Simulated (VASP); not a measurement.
## ZnS (Wurtzite-6H): pressure against volume scale, fitted and tested on a withheld row

The database entry behind the starting cell has ideal inner coordinates that were not refined, so it need not match the best structure at ambient conditions.

System: ZnS (Wurtzite-6H), 6 Zn and 6 S in the cell, space group P6_3mc. From the study “A VASP study of ZnS (Wurtzite-6H) (AM05): structure first, properties next”.

Method: AM05; plane waves and PAW (Zn, S); AM05; plane waves and PAW (Zn, S) (VASP 6.6.1). Settings shared by all rows: PAW datasets (Zn, S), PAW release PBE 64, 6×6×1 k-mesh, ENCUT 400 eV, ISMEAR 0, SIGMA 0.05 eV. Semilocal functionals usually underestimate gaps. No search among competing phases was made, and a listed structure need not be the one stable at ambient conditions. All values are for a static lattice at zero temperature.

The table, with one value held back:

```tsv
volume scale	pressure (GPa)
0.94	5.376
0.96	3.391
0.98	1.620
1	0.014
1.02	-1.453
1.04	?
1.06	-3.928
```

Q: What pressure should the row at volume scale = 1.04 hold? Fit a suitable law to the other rows.

**Law.** The bulk modulus is B = −dP/d ln V, and it changes with volume, so the pressure is fitted as a parabola in u = ln(V/1). In symbols, P = c0 + c1 u + c2 u², with pressure in GPa.

**Fit.** Least squares on 6 rows gives c0 = 0.0046516, c1 = -76.7795 and c2 = 159.968.

```tsv
volume scale	u	computed	fit	computed − fit
0.94	-0.061875	5.376	5.3679	0.0081
0.96	-0.040822	3.391	3.4055	-0.0145
0.98	-0.020203	1.620	1.6211	-0.0011
1	0	0.014	0.0047	0.0093
1.02	0.019803	-1.453	-1.4531	0.0001
1.06	0.058269	-3.928	-3.9261	-0.0019
```

At V = 1, where u = 0, the slope gives B = −dP/d ln V = 76.8 GPa. The fit crosses zero pressure at u = 6.1e-5, V = 1.

Shape and fractional positions are held, so this modulus can lie above that of a cell free to relax.

**Prediction.** At volume scale = 1.04, u = 0.039221, so the law predicts -2.7606 GPa. The computed value is -2.752 GPa, 0.0086 above the prediction (0.3 % of it). The row lies between fitted rows, so this is an interpolation. The miss is about equal to the rms residual of the fit, 0.0078.

Measured cost of this study's runs, whether or not they are used above (VASP, SCF, AM05, ZnS, 12 atoms, k-mesh 6×6×1, cutoff 400 eV): 7 runs, 18 to 24 s each, on 8 MPI ranks of Intel Xeon Platinum 8259CL at 2.50GHz (Skylake/Cascade Lake), shared host.

[Lines on the potential files, build, host, timing and source positions are cut from VASP's logs without a mark.]

[Logs are printed without paths, hosts, clocks, repeated set-up lines and the standing remarks that a program may print on its own settings, such as how far it seeks lower states.]

[Hosts, paths, dates, database ids (printed as entryN), source tags and the programs' standing remarks are cut or masked in the printed files.]

[A measured line is paired with the nearest computed mode of its activity, which favours agreement.]

[In band tables of VASP the shares of atoms and orbitals are scaled to a sum of 1 inside the atoms' spheres.]
